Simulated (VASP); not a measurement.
# BaFe2S3 (Cmcm) in VASP: single point with BLYP

Aim: the single point of BaFe2S3 with BLYP.

Program: VASP 6.6.1. These are calculated values, not measurements. Logs are shortened: lines on timing, memory, paths and dates and some standing lists are left out, and cuts for length are marked.

## 1. The structure

Symmetry: Cmcm, No. 63, orthorhombic system. The conventional cell has a = 8.911 Å, b = 11.765 Å, c = 5.291 Å, α = 90.00°, β = 90.00°, γ = 90.00°. Around Ba (site symmetry m2m) lie 8 S at 3.37 to 3.57 Å. Fe (site symmetry 2) has 4 S at 2.25 to 2.26 Å as nearest neighbours. S (site symmetry m) has 2 Fe at 2.26 Å as nearest neighbours. S (site symmetry m2m) is surrounded by 4 Fe at 2.25 Å.

## 2. Single point, BLYP, collinear spin, typed start

Contents of INCAR:

```
SYSTEM = BaFe2S3
PREC = Accurate ; ENCUT = 520
EDIFF = 1E-7 ; ISMEAR = 0
SIGMA = 0.1 ; LREAL = .FALSE.
LASPH = .TRUE. ; NELM = 150
ALGO = Normal ; ISIF = 2
LWAVE = .FALSE. ; LCHARG = .TRUE.
ISPIN = 2 ; MAGMOM = 0 0 4 4 -4 -4 0 0 0 0 0 0
LORBIT = 11 ; LMAXMIX = 4
GGA = B5 ; ALDAX = 1.0
AGGAX = 1.0 ; AGGAC = 1.0
ALDAC = 0.0 ; LVHAR = .TRUE.
NBANDS = 60 ; KPAR = 4
```

Contents of KPOINTS:

```
regular mesh
0
G
  4 4 6
  0 0 0
```

Contents of POSCAR:

```
BaFe2S3
1.0
    4.4554774765     -5.8826327869      0.0000000000
    4.4554774765      5.8826327869      0.0000000000
    0.0000000000      0.0000000000      5.2914366402
Ba Fe S
2 4 6
Direct
    0.3077580059      0.6922419941      0.2500000000
    0.6922419941      0.3077580059      0.7500000000
    0.8484729751      0.8484729751      0.0000000000
    0.1515270249      0.1515270249      0.5000000000
    0.1515272035      0.1515272035      0.0000000000
    0.8484727965      0.8484727965      0.5000000000
    0.8303383762      0.5951188778      0.2499991926
    0.1696616238      0.4048811222      0.7499991926
    0.5951188778      0.8303383762      0.7500008074
    0.4048811222      0.1696616238      0.2500008074
    0.8958460793      0.1041539207      0.2500000000
    0.1041539207      0.8958460793      0.7500000000
```

Potentials or basis: VASP PAW PBE potentials, release 64 (Ba_sv, Fe, S).

On the command line:

```sh
$ cat potpaw_PBE.64/Ba_sv/POTCAR potpaw_PBE.64/Fe/POTCAR potpaw_PBE.64/S/POTCAR > POTCAR
$ mpirun -np 4 vasp_std > vasp.out
```

OUTCAR:

```text
SYSTEM = BaFe2S3
   PREC = Accurate
   ENCUT = 520
   EDIFF = 1E-7
   ISMEAR = 0
   LREAL = .FALSE.
   LASPH = .TRUE.
   NELM = 150
   ISIF = 2
   ISPIN = 2
   LORBIT = 11
   GGA = B5

 ion  position               nearest neighbor table
   1  0.308  0.692  0.250-   8 3.37   9 3.37   9 3.37   8 3.37  10 3.40   7 3.40  12 3.57  12 3.57

   2  0.692  0.308  0.750-   7 3.37  10 3.37  10 3.37   7 3.37   8 3.40   9 3.40  11 3.57  11 3.57

   3  0.848  0.848  0.000-  11 2.25  12 2.25   7 2.26   9 2.26   6 2.65   6 2.65   5 2.70
   4  0.152  0.152  0.500-  11 2.25  12 2.25   8 2.26  10 2.26   5 2.65   5 2.65   6 2.70
   5  0.152  0.152  0.000-  11 2.25  12 2.25   8 2.26  10 2.26   4 2.65   4 2.65   3 2.70
   6  0.848  0.848  0.500-  11 2.25  12 2.25   7 2.26   9 2.26   3 2.65   3 2.65   4 2.70
   7  0.830  0.595  0.250-   3 2.26   6 2.26   2 3.37   2 3.37   1 3.40
   8  0.170  0.405  0.750-   4 2.26   5 2.26   1 3.37   1 3.37   2 3.40
   9  0.595  0.830  0.750-   3 2.26   6 2.26   1 3.37   1 3.37   2 3.40
  10  0.405  0.170  0.250-   4 2.26   5 2.26   2 3.37   2 3.37   1 3.40
  11  0.896  0.104  0.250-   3 2.25   4 2.25   5 2.25   6 2.25   2 3.57   2 3.57
  12  0.104  0.896  0.750-   3 2.25   4 2.25   5 2.25   6 2.25   1 3.57   1 3.57

  LATTYP: Found a base centered orthorhombic cell.
 ALAT       =     8.9109549530
 B/A-ratio  =     1.3203147851
 C/A-ratio  =     0.5938125227

  Lattice vectors:

 A1 = (   4.4554774765,  -5.8826327869,   0.0000000000)
 A2 = (   4.4554774765,   5.8826327869,   0.0000000000)
 A3 = (   0.0000000000,   0.0000000000,   5.2914366402)

Analysis of symmetry for initial positions (statically):
=====================================================================
 Subroutine PRICEL returns:
 Original cell was already a primitive cell.

 Routine SETGRP: Setting up the symmetry group for a
 base centered orthorhombic supercell.

 Subroutine GETGRP returns: Found  8 space group operations
 (whereof  4 operations were pure point group operations)
 out of a pool of  8 trial point group operations.

The static configuration has the point symmetry C_2h.
 The point group associated with its full space group is D_2h.

Analysis of symmetry for dynamics (positions and initial velocities):
=====================================================================
 Subroutine PRICEL returns:
 Original cell was already a primitive cell.

 Routine SETGRP: Setting up the symmetry group for a
 base centered orthorhombic supercell.

 Subroutine GETGRP returns: Found  8 space group operations
 (whereof  4 operations were pure point group operations)
 out of a pool of  8 trial point group operations.

The dynamic configuration has the point symmetry C_2h.
 The point group associated with its full space group is D_2h.

Analysis of structural, dynamic, and magnetic symmetry:
=====================================================================
 Subroutine PRICEL returns:
 Original cell was already a primitive cell.

 Routine SETGRP: Setting up the symmetry group for a
 base centered orthorhombic supercell.

 Subroutine GETGRP returns: Found  8 space group operations
 (whereof  4 operations were pure point group operations)
 out of a pool of  8 trial point group operations.

The overall configuration has the point symmetry C_2h.
 The point group associated with its full space group is D_2h.

 Subroutine INISYM returns: Found  8 space group operations
 (whereof  4 operations are pure point group operations),
 and found     1 'primitive' translations

----------------------------------------------------------------------------------------

                                     Primitive cell

  volume of cell :     277.3765

  direct lattice vectors                    reciprocal lattice vectors
     4.455477476 -5.882632787  0.000000000     0.112221418 -0.084995956  0.000000000
     4.455477476  5.882632787  0.000000000     0.112221418  0.084995956  0.000000000
     0.000000000  0.000000000  5.291436640     0.000000000  0.000000000  0.188984593

  length of vectors
     7.379474781  7.379474781  5.291436640     0.140776274  0.140776274  0.188984593

  position of ions in fractional coordinates (direct lattice)
     0.307758006  0.692241994  0.250000000
     0.692241994  0.307758006  0.750000000
     0.848472975  0.848472975  0.000000000
     0.151527025  0.151527025  0.500000000
     0.151527204  0.151527204  0.000000000
     0.848472796  0.848472796  0.500000000
     0.830338376  0.595118878  0.249999193
     0.169661624  0.404881122  0.749999193
     0.595118878  0.830338376  0.750000807
     0.404881122  0.169661624  0.250000807
     0.895846079  0.104153921  0.250000000
     0.104153921  0.895846079  0.750000000

  ion indices of the primitive-cell ions
   primitive index   ion index
                 1           1
                 2           2
                 3           3
                 4           4
[... 59 lines left out ...]
  0.250000  0.000000  0.500000      4.000000
  0.500000  0.000000  0.500000      2.000000
 [... further k-points ...]
   k-points           NKPTS =     28   k-points in BZ     NKDIM =     28   number of bands    NBANDS=     60
   number of dos      NEDOS =    301   number of ions     NIONS =     12
   total plane-waves  NPLWV = 125440
   dimension x,y,z NGX =    56 NGY =   56 NGZ =   40
   dimension x,y,z NGXF=   112 NGYF=  112 NGZF=   80
   ions per type =               2   4   6
   NGX,Y,Z   is equivalent  to a cutoff of  12.62, 12.62, 12.57 a.u.
   NGXF,Y,Z  is equivalent  to a cutoff of  25.23, 25.23, 25.13 a.u.
 SYSTEM =  BaFe2S3
   PREC   = accura    normal or accurate (medium, high low for compatibility)
   ISTART =      0    job   : 0-new  1-cont  2-samecut
   ICHARG =      2    charge: 1-file 2-atom 10-const
   ISPIN  =      2    spin polarized calculation?
   LNONCOLLINEAR =      F non collinear calculations
   LSORBIT =      F    spin-orbit coupling
   LASPH  =      T    aspherical Exc in radial PAW
   ENCUT  =  520.0 eV  38.22 Ry    6.18 a.u.  13.72 13.72  9.84*2*pi/ulx,y,z
   NELM   =    150;   NELMIN=  2; NELMDL= -5     # of ELM steps
   EDIFF  = 0.1E-06   stopping-criterion for ELM
   LREAL  =      F    real-space projection
   EDIFFG = 0.1E-05   stopping-criterion for IOM
   NSW    =      0    number of steps for IOM
   IBRION =     -1    ionic relax: 0-MD 1-quasi-New 2-CG
   NFREE  =      0    steps in history (QN), initial steepest desc. (CG)
   ISIF   =      2    stress and relaxation
   ISYM   =      2    0-nonsym 1-usesym 2-fastsym
   POTIM  = 0.5000    time-step for ionic-motion
   TEBEG  =    0.0;   TEEND  =   0.0 temperature during run
   PSTRESS=    0.0 pullay stress
   NELECT =      88.0000    total number of electrons
   NUPDOWN=      -1.0000    fix difference up-down
   EMIN   =  10.00;   EMAX   =-10.00  energy-range for DOS
   EFERMI =   0.00;   METHOD = LEGACY
   ISMEAR =     0;   SIGMA  =   0.10  broadening in eV -4-tet -1-fermi 0-gaus
   EFERMI_NEDOS =   21; number of points for ismear=-14 and -15
   IALGO  =     38    algorithm
   IMIX   =      4    mixing-type and parameters
     AMIX     =   0.40;   BMIX     =  1.00
     AMIX_MAG =   1.60;   BMIX_MAG =  1.00
  volume/ion in A,a.u.               =      23.11       155.99
  Fermi-wavevector in a.u.,A,eV,Ry     =   1.116553  2.109978 16.962244  1.246690
  Thomas-Fermi vector in A             =   2.253168
   LORBIT       =     11    0 simple, 1 ext, 2 COOP (PROOUT), +10 PAW based schemes
   GGA     = B5    functional components
   LHFCALC =     F    Hartree Fock is set to
   AEXX    =    0.0000 exact exchange contribution
   IVDW    =     0    specifies the selected vdW correction
   LEPSILON=     F    determine dielectric tensor
   LRPA    =     F    only Hartree local field effects (RPA)
 spin polarized calculation
 Gauss-broadening in eV      SIGMA  =   0.10
  energy-cutoff  :      520.00
  volume of cell :      277.38
 maximum number of plane-waves:      7518
 NGX is ok and might be reduce to    56
   NGX = 27   NGY = 27   NGZ = 19

 number of electron      88.0000020 magnetization      -0.0000000

 number of electron      88.0000021 magnetization       0.0000000

 Free energy of the ion-electron system (eV)
  ---------------------------------------------------
  ext. energy  EPLUGINS =         0.00000000
  ---------------------------------------------------
  free energy    TOTEN  =       -65.70264729 eV

  energy without entropy =      -65.66639144  energy(sigma->0) =      -65.68451936

 E-fermi :   4.5133     XC(G=0):  -8.8158

 val. band max:        4.4892583755   @ k =   0.5000   0.2500   0.0000
 cond. band min:       4.5214722283   @ k =   0.5000   0.5000   0.0000
 fundamental gap:      0.0322138528
 Fermi energy:         4.5133389420

 spin component 1

 k-point     1 :       0.0000    0.0000    0.0000
  band No.  band energies     occupation
      1     -24.1289      1.00000
      2     -24.1242      1.00000
      3     -10.1748      1.00000
      4      -9.6570      1.00000
      5      -9.5897      1.00000
      6      -9.3468      1.00000
[... 1405 lines left out ...]
     55       7.9294      0.00000
     56       7.9294      0.00000

 [... further k-points ...]

 spin component 2

 k-point     1 :       0.0000    0.0000    0.0000
  band No.  band energies     occupation
      1     -24.1289      1.00000
      2     -24.1242      1.00000
      3     -10.1748      1.00000
      4      -9.6570      1.00000
      5      -9.5897      1.00000
      6      -9.3468      1.00000
[... 1405 lines left out ...]
     55       7.9294      0.00000
     56       7.9294      0.00000

 [... further k-points ...]

 [bands above 56 left out]

------------------------ aborting loop because EDIFF is reached ----------------------------------------

  FORCE on cell =-STRESS in cart. coord.  units (eV):
  Direction    XX          YY          ZZ          XY          YZ          ZX
  --------------------------------------------------------------------------------------
  -------------------------------------------------------------------------------------
  Total        0.4689752      0.3280195      0.6427805      0.0000000      0.0000000      0.0000000
  in kB        2.7088866      1.8947010      3.7128185      0.0000000      0.0000000      0.0000000
  external PRESSURE =       2.7721354 kB  Pullay stress =       0.0000000 kB

 VOLUME and BASIS-vectors are now :
 -----------------------------------------------------------------------------
  energy-cutoff  :      520.00
  volume of cell :      277.38
      direct lattice vectors                 reciprocal lattice vectors
     4.455477476 -5.882632787  0.000000000     0.112221418 -0.084995956  0.000000000
     4.455477476  5.882632787  0.000000000     0.112221418  0.084995956  0.000000000
     0.000000000  0.000000000  5.291436640     0.000000000  0.000000000  0.188984593

 POSITION                                       TOTAL-FORCE (eV/Angst)
 -----------------------------------------------------------------------------------
      4.45548      2.26178      1.32286         0.000000     -0.018665     -0.000000
      4.45548     -2.26178      3.96858         0.000000      0.018665      0.000000
      7.56070      0.00000      0.00000        -0.018395      0.000000     -0.000000
      1.35025      0.00000      2.64572         0.018395      0.000000     -0.000000
      1.35025      0.00000      0.00000         0.018395      0.000000     -0.000000
      7.56070      0.00000      2.64572        -0.018395      0.000000     -0.000000
      6.35109     -1.38371      1.32285         0.007929      0.022870     -0.000000
      2.55986      1.38371      3.96857        -0.007929     -0.022870     -0.000000
      6.35109      1.38371      3.96858         0.007929     -0.022870     -0.000000
      2.55986     -1.38371      1.32286        -0.007929      0.022870     -0.000000
      4.45548     -4.65723      1.32286         0.000000      0.021796      0.000000
      4.45548      4.65723      3.96858         0.000000     -0.021796     -0.000000
 -----------------------------------------------------------------------------------
    total drift:                                0.000000     -0.000000      0.000000

  FREE ENERGIE OF THE ION-ELECTRON SYSTEM (eV)
  ---------------------------------------------------
  free  energy   TOTEN  =       -65.7026472854 eV

  energy  without entropy=      -65.6663914427  energy(sigma->0) =      -65.68451936

 total charge

# of ion       s       p       d       tot
------------------------------------------
    1        1.999   5.602   0.204   7.804
    2        1.999   5.602   0.204   7.804
    3        0.396   0.500   6.363   7.259
    4        0.396   0.500   6.363   7.259
    5        0.396   0.500   6.363   7.259
    6        0.396   0.500   6.363   7.259
    7        1.340   2.402   0.000   3.742
    8        1.340   2.402   0.000   3.742
    9        1.340   2.402   0.000   3.742
   10        1.340   2.402   0.000   3.742
   11        1.345   2.382   0.000   3.727
   12        1.345   2.382   0.000   3.727
--------------------------------------------------
tot         13.629  27.579  25.859  67.067

 magnetization (x)

# of ion       s       p       d       tot
------------------------------------------
    1        0.000   0.000   0.000   0.000
    2        0.000   0.000   0.000   0.000
    3        0.015   0.044   2.098   2.157
    4        0.015   0.044   2.098   2.157
    5       -0.015  -0.044  -2.098  -2.157
    6       -0.015  -0.044  -2.098  -2.157
    7        0.000   0.000   0.000   0.000
    8        0.000   0.000   0.000   0.000
    9        0.000   0.000   0.000   0.000
   10        0.000   0.000   0.000   0.000
   11        0.000   0.000   0.000   0.000
   12        0.000   0.000   0.000   0.000
--------------------------------------------------
tot          0.000  -0.000   0.000  -0.000
```

Run time: 13 min. Hardware: 4 MPI ranks of AMD EPYC 7R43 (Zen 3), shared host; peak memory 0.88 GiB.

Results:

| Quantity | Value |
| --- | --- |
| Free energy | -65.7026 eV |
| Pressure | 0.3 GPa |
| Largest force | 0.024 eV/Å |
| Band gap on the k mesh | none (metal or under the smearing width) |
| Net moment | 0.00 μB per cell |
| Site moments | Ba +0.00; Fe +2.16, -2.16; S +0.00 μB |
| Valence electrons inside the program's atomic spheres | Ba 7.80; Fe 7.26; S 3.74, 3.73 |

Forces in eV/Å, atoms in the order of the input:
```
Ba   0.000 -0.019  0.000
Ba   0.000  0.019  0.000
Fe  -0.018  0.000  0.000
Fe   0.018  0.000  0.000
Fe   0.018  0.000  0.000
Fe  -0.018  0.000  0.000
S    0.008  0.023  0.000
S   -0.008 -0.023  0.000
S    0.008 -0.023  0.000
S   -0.008  0.023  0.000
S    0.000  0.022  0.000
S    0.000 -0.022  0.000
```

Stress tensor (GPa, compression positive):
```
0.27 0.00 0.00
0.00 0.19 0.00
0.00 0.00 0.37
```

Caveat: the PAW data sets were made with another functional, which shifts forces and pressure a little. With open d or f shells a metallic result of BLYP can be an artefact of self-interaction; +U or a hybrid may open a gap.
